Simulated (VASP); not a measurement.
# Ca3Pb (Pm-3m) in VASP: single point with r2SCAN

Aim: the single point of Ca3Pb with r2SCAN.

Everything below comes from runs of VASP 6.6.1. Logs are shortened: lines on timing, memory, paths and dates and some standing lists are left out, and cuts for length are marked.

**1. The cell of the first run**

The structure is cubic, space group Pm-3m (No. 221). The conventional cell has a = 5.050 Å, b = 5.050 Å, c = 5.050 Å, α = 90.00°, β = 90.00°, γ = 90.00°. Ca (site symmetry 4/mmm) has 8 Ca at 3.57 Å and 4 Pb at 3.57 Å within 4.7 Å. Pb (site symmetry m-3m) has 12 Ca at 3.57 Å within 4.7 Å.

**2. Single point, r2SCAN**

File POSCAR:

```
Ca3Pb
1.0
    5.0498575600      0.0000000000      0.0000000000
    0.0000000000      5.0498575600      0.0000000000
    0.0000000000      0.0000000000      5.0498575600
Ca Pb
3 1
Direct
    0.0000000000      0.5000000000      0.5000000000
    0.5000000000      0.5000000000      0.0000000000
    0.5000000000      0.0000000000      0.5000000000
    0.0000000000      0.0000000000      0.0000000000
```

File INCAR.step1:

```
SYSTEM = Ca3Pb
PREC = Accurate
ENCUT = 520
ISMEAR = -5
SIGMA = 0.03
LREAL = .False.
LASPH = .True.
NELM = 100
GGA = PE
ALGO = Normal
EDIFF = 1E-4
LWAVE = .True.
LCHARG = .False.
```

File INCAR.step2:

```
SYSTEM = Ca3Pb
PREC = Accurate
ENCUT = 520
EDIFF = 1E-6
ISMEAR = -1
SIGMA = 0.03
LREAL = .False.
LASPH = .True.
NELM = 100
ALGO = Normal
ISIF = 2
LWAVE = .False.
LCHARG = .False.
METAGGA = R2SCAN
LMIXTAU = .True.
LORBIT = 10
ISTART = 1
```

File KPOINTS:

```
regular mesh
0
Gamma
  8 8 8
  0 0 0
```

Potentials or basis: VASP PAW PBE potentials, release 64 (Ca_sv, Pb_d).

On the command line:

```sh
$ cat potpaw_PBE.64/Ca_sv/POTCAR potpaw_PBE.64/Pb_d/POTCAR > POTCAR
$ cp INCAR.step1 INCAR
$ mpirun -np 1 vasp_std > vasp.out
$ cp INCAR.step2 INCAR
$ mpirun -np 1 vasp_std > vasp.out
```

OUTCAR:

```text
SYSTEM = Ca3Pb
   PREC = Accurate
   ENCUT = 520
   EDIFF = 1E-6
   ISMEAR = -1
   LREAL = .False.
   LASPH = .True.
   NELM = 100
   ISIF = 2
   METAGGA = R2SCAN
   LORBIT = 10
   ISTART = 1

 ion  position               nearest neighbor table
   1  0.000  0.500  0.500-   4 3.57   4 3.57   4 3.57   4 3.57
   2  0.500  0.500  0.000-   4 3.57   4 3.57   4 3.57   4 3.57
   3  0.500  0.000  0.500-   4 3.57   4 3.57   4 3.57   4 3.57
   4  0.000  0.000  0.000-   1 3.57   2 3.57   3 3.57   1 3.57   3 3.57   1 3.57   2 3.57   1 3.57
                             2 3.57   3 3.57   3 3.57   2 3.57

  LATTYP: Found a simple cubic cell.
 ALAT       =     5.0498575600

  Lattice vectors:

 A1 = (   5.0498575600,   0.0000000000,   0.0000000000)
 A2 = (   0.0000000000,   5.0498575600,   0.0000000000)
 A3 = (   0.0000000000,   0.0000000000,   5.0498575600)

Analysis of symmetry for initial positions (statically):
=====================================================================
 Subroutine PRICEL returns:
 Original cell was already a primitive cell.

 Routine SETGRP: Setting up the symmetry group for a
 simple cubic supercell.

 Subroutine GETGRP returns: Found 48 space group operations
 (whereof 48 operations were pure point group operations)
 out of a pool of 48 trial point group operations.

The static configuration has the point symmetry O_h .

Analysis of symmetry for dynamics (positions and initial velocities):
=====================================================================
 Subroutine PRICEL returns:
 Original cell was already a primitive cell.

 Routine SETGRP: Setting up the symmetry group for a
 simple cubic supercell.

 Subroutine GETGRP returns: Found 48 space group operations
 (whereof 48 operations were pure point group operations)
 out of a pool of 48 trial point group operations.

The dynamic configuration has the point symmetry O_h .

 Subroutine INISYM returns: Found 48 space group operations
 (whereof 48 operations are pure point group operations),
 and found     1 'primitive' translations

----------------------------------------------------------------------------------------

                                     Primitive cell

  volume of cell :     128.7767

  direct lattice vectors                    reciprocal lattice vectors
     5.049857560  0.000000000  0.000000000     0.198025387  0.000000000  0.000000000
     0.000000000  5.049857560  0.000000000     0.000000000  0.198025387  0.000000000
     0.000000000  0.000000000  5.049857560     0.000000000  0.000000000  0.198025387

  length of vectors
     5.049857560  5.049857560  5.049857560     0.198025387  0.198025387  0.198025387

  position of ions in fractional coordinates (direct lattice)
     0.000000000  0.500000000  0.500000000
     0.500000000  0.500000000  0.000000000
     0.500000000  0.000000000  0.500000000
     0.000000000  0.000000000  0.000000000

  ion indices of the primitive-cell ions
   primitive index   ion index
                 1           1
                 2           2
                 3           3
                 4           4

----------------------------------------------------------------------------------------

 KPOINTS: regular mesh

Automatic generation of k-mesh.
 Grid dimensions read from file:
 generate k-points for:    8    8    8

 Generating k-lattice:

  Cartesian coordinates                     Fractional coordinates (reciprocal lattice)
     0.024753173  0.000000000  0.000000000     0.125000000  0.000000000  0.000000000
     0.000000000  0.024753173  0.000000000     0.000000000  0.125000000  0.000000000
     0.000000000  0.000000000  0.024753173     0.000000000  0.000000000  0.125000000

  Length of vectors
     0.024753173  0.024753173  0.024753173

  Shift w.r.t. Gamma in fractional coordinates (k-lattice)
     0.000000000  0.000000000  0.000000000

 Subroutine IBZKPT returns following result:
 ===========================================

 Found     35 irreducible k-points:

 Following reciprocal coordinates:
            Coordinates               Weight
  0.000000  0.000000  0.000000      1.000000
  0.125000  0.000000  0.000000      6.000000
  0.250000  0.000000  0.000000      6.000000
  0.375000  0.000000  0.000000      6.000000
  0.500000  0.000000  0.000000      3.000000
  0.125000  0.125000  0.000000     12.000000
[... 16 lines left out ...]
  0.375000  0.375000  0.125000     24.000000
  0.500000  0.375000  0.125000     24.000000
 [... further k-points ...]
   k-points           NKPTS =     35   k-points in BZ     NKDIM =     35   number of bands    NBANDS=     26
   number of dos      NEDOS =    301   number of ions     NIONS =      4
   total plane-waves  NPLWV =  64000
   dimension x,y,z NGX =    40 NGY =   40 NGZ =   40
   dimension x,y,z NGXF=    80 NGYF=   80 NGZF=   80
   ions per type =               3   1
   NGX,Y,Z   is equivalent  to a cutoff of  13.17, 13.17, 13.17 a.u.
   NGXF,Y,Z  is equivalent  to a cutoff of  26.34, 26.34, 26.34 a.u.
 SYSTEM =  Ca3Pb
   PREC   = accura    normal or accurate (medium, high low for compatibility)
   ISTART =      1    job   : 0-new  1-cont  2-samecut
   ICHARG =      0    charge: 1-file 2-atom 10-const
   ISPIN  =      1    spin polarized calculation?
   LNONCOLLINEAR =      F non collinear calculations
   LSORBIT =      F    spin-orbit coupling
   LASPH  =      T    aspherical Exc in radial PAW
   ENCUT  =  520.0 eV  38.22 Ry    6.18 a.u.   9.39  9.39  9.39*2*pi/ulx,y,z
   NELM   =    100;   NELMIN=  2; NELMDL=  0     # of ELM steps
   EDIFF  = 0.1E-05   stopping-criterion for ELM
   LREAL  =      F    real-space projection
   EDIFFG = 0.1E-04   stopping-criterion for IOM
   NSW    =      0    number of steps for IOM
   IBRION =     -1    ionic relax: 0-MD 1-quasi-New 2-CG
   NFREE  =      0    steps in history (QN), initial steepest desc. (CG)
   ISIF   =      2    stress and relaxation
   ISYM   =      2    0-nonsym 1-usesym 2-fastsym
   POTIM  = 0.5000    time-step for ionic-motion
   TEBEG  =    0.0;   TEEND  =   0.0 temperature during run
   PSTRESS=    0.0 pullay stress
   NELECT =      44.0000    total number of electrons
   NUPDOWN=      -1.0000    fix difference up-down
   EMIN   =  10.00;   EMAX   =-10.00  energy-range for DOS
   EFERMI =   0.00;   METHOD = LEGACY
   ISMEAR =    -1;   SIGMA  =   0.03  broadening in eV -4-tet -1-fermi 0-gaus
   EFERMI_NEDOS =   21; number of points for ismear=-14 and -15
   IALGO  =     38    algorithm
   IMIX   =      4    mixing-type and parameters
     AMIX     =   0.40;   BMIX     =  1.00
     AMIX_MAG =   1.60;   BMIX_MAG =  1.00
  volume/ion in A,a.u.               =      32.19       217.26
  Fermi-wavevector in a.u.,A,eV,Ry     =   1.144493  2.162779 17.821795  1.309865
  Thomas-Fermi vector in A             =   2.281185
   LORBIT       =     10    0 simple, 1 ext, 2 COOP (PROOUT), +10 PAW based schemes
   METAGGA = R2SCAN    functional components
   LHFCALC =     F    Hartree Fock is set to
   AEXX    =    0.0000 exact exchange contribution
   IVDW    =     0    specifies the selected vdW correction
   LEPSILON=     F    determine dielectric tensor
   LRPA    =     F    only Hartree local field effects (RPA)
 non-spin polarized calculation
  energy-cutoff  :      520.00
  volume of cell :      128.78
 maximum number of plane-waves:      3495
 NGX is ok and might be reduce to    40
   NGX = 19   NGY = 19   NGZ = 19

 number of electron      43.9999994 magnetization

 Free energy of the ion-electron system (eV)
  ---------------------------------------------------
  ext. energy  EPLUGINS =         0.00000000
  ---------------------------------------------------
  free energy    TOTEN  =       -79.29708188 eV

  energy without entropy =      -79.29610024  energy(sigma->0) =      -79.29659106

 E-fermi :   3.6568     XC(G=0):  -9.4449

 val. band max:        3.5955755983   @ k =   0.5000   0.5000   0.5000
 cond. band min:       3.8377331099   @ k =   0.5000   0.3750   0.3750
 fundamental gap:      0.2421575116
 Fermi energy:         3.6567710475

 k-point     1 :       0.0000    0.0000    0.0000
  band No.  band energies     occupation
      1     -39.5309      2.00000
      2     -39.4859      2.00000
      3     -39.4859      2.00000
      4     -19.7649      2.00000
      5     -19.7649      2.00000
      6     -19.7649      2.00000
[... 18 lines left out ...]
     25       5.1059      0.00000
     26       5.1059      0.00000

 k-point     2 :       0.1250    0.0000    0.0000
  band No.  band energies     occupation
      1     -39.5294      2.00000
      2     -39.4874      2.00000
      3     -39.4859      2.00000
      4     -19.7599      2.00000
      5     -19.7599      2.00000
      6     -19.7574      2.00000
[... 18 lines left out ...]
     25       5.1527      0.00000
     26       5.2012      0.00000

 k-point     3 :       0.2500    0.0000    0.0000
  band No.  band energies     occupation
      1     -39.5251      2.00000
      2     -39.4916      2.00000
      3     -39.4859      2.00000
      4     -19.7463      2.00000
      5     -19.7463      2.00000
      6     -19.7355      2.00000
[... 572 lines left out ...]
 k-point    23 :       0.3750    0.3750    0.1250
  band No.  band energies     occupation
      1     -39.5094      2.00000
      2     -39.4985      2.00000
      3     -39.4942      2.00000
      4     -19.7681      2.00000
      5     -19.7302      2.00000
      6     -19.6836      2.00000
[... 18 lines left out ...]
     25       5.3234      0.00000
     26       6.2283      0.00000

 k-point    24 :       0.5000    0.3750    0.1250
  band No.  band energies     occupation
      1     -39.5060      2.00000
      2     -39.5007      2.00000
      3     -39.4954      2.00000
      4     -19.7657      2.00000
      5     -19.7418      2.00000
      6     -19.6843      2.00000
[... 18 lines left out ...]
     25       5.2846      0.00000
     26       6.2971      0.00000

 [... further k-points ...]

------------------------ aborting loop because EDIFF is reached ----------------------------------------

  FORCE on cell =-STRESS in cart. coord.  units (eV):
  Direction    XX          YY          ZZ          XY          YZ          ZX
  --------------------------------------------------------------------------------------
  -------------------------------------------------------------------------------------
  Total       -0.0620448     -0.0620448     -0.0620448      0.0000000      0.0000000      0.0000000
  in kB       -0.7719317     -0.7719317     -0.7719317      0.0000000      0.0000000      0.0000000
  external PRESSURE =      -0.7719317 kB  Pullay stress =       0.0000000 kB

 VOLUME and BASIS-vectors are now :
 -----------------------------------------------------------------------------
  energy-cutoff  :      520.00
  volume of cell :      128.78
      direct lattice vectors                 reciprocal lattice vectors
     5.049857560  0.000000000  0.000000000     0.198025387  0.000000000  0.000000000
     0.000000000  5.049857560  0.000000000     0.000000000  0.198025387  0.000000000
     0.000000000  0.000000000  5.049857560     0.000000000  0.000000000  0.198025387

 POSITION                                       TOTAL-FORCE (eV/Angst)
 -----------------------------------------------------------------------------------
      0.00000      2.52493      2.52493         0.000000      0.000000      0.000000
      2.52493      2.52493      0.00000         0.000000      0.000000      0.000000
      2.52493      0.00000      2.52493         0.000000      0.000000      0.000000
      0.00000      0.00000      0.00000         0.000000      0.000000      0.000000
 -----------------------------------------------------------------------------------
    total drift:                                0.000000     -0.000000     -0.000000

  FREE ENERGIE OF THE ION-ELECTRON SYSTEM (eV)
  ---------------------------------------------------
  free  energy   TOTEN  =       -79.2970818813 eV

  energy  without entropy=      -79.2961002423  energy(sigma->0) =      -79.29659106

 total charge

# of ion       s       p       d       tot
------------------------------------------
    1        2.057   5.845   0.212   8.114
    2        2.057   5.845   0.212   8.114
    3        2.057   5.845   0.212   8.114
    4        1.210   1.137   9.746  12.094
--------------------------------------------------
tot          7.381  18.672  10.383  36.435
```

Run time: 3.6 min. Hardware: 1 thread of AMD EPYC 9R45 (Zen 5), shared host; peak memory 0.29 GiB.

Results:

```
Free energy                                           : -79.2971 eV
Pressure                                              : -0.1 GPa
Band gap on the k mesh                                : zero (filled and empty bands touch)
Valence electrons inside the program's atomic spheres : Ca 8.11; Pb 12.09
```

Caveat: the PAW data sets were made with another functional, which shifts forces and pressure a little; spin-orbit coupling is left out, which moves the levels of the heavy elements.

The gap in the log of VASP goes by the Fermi energy; the results here count the filled bands.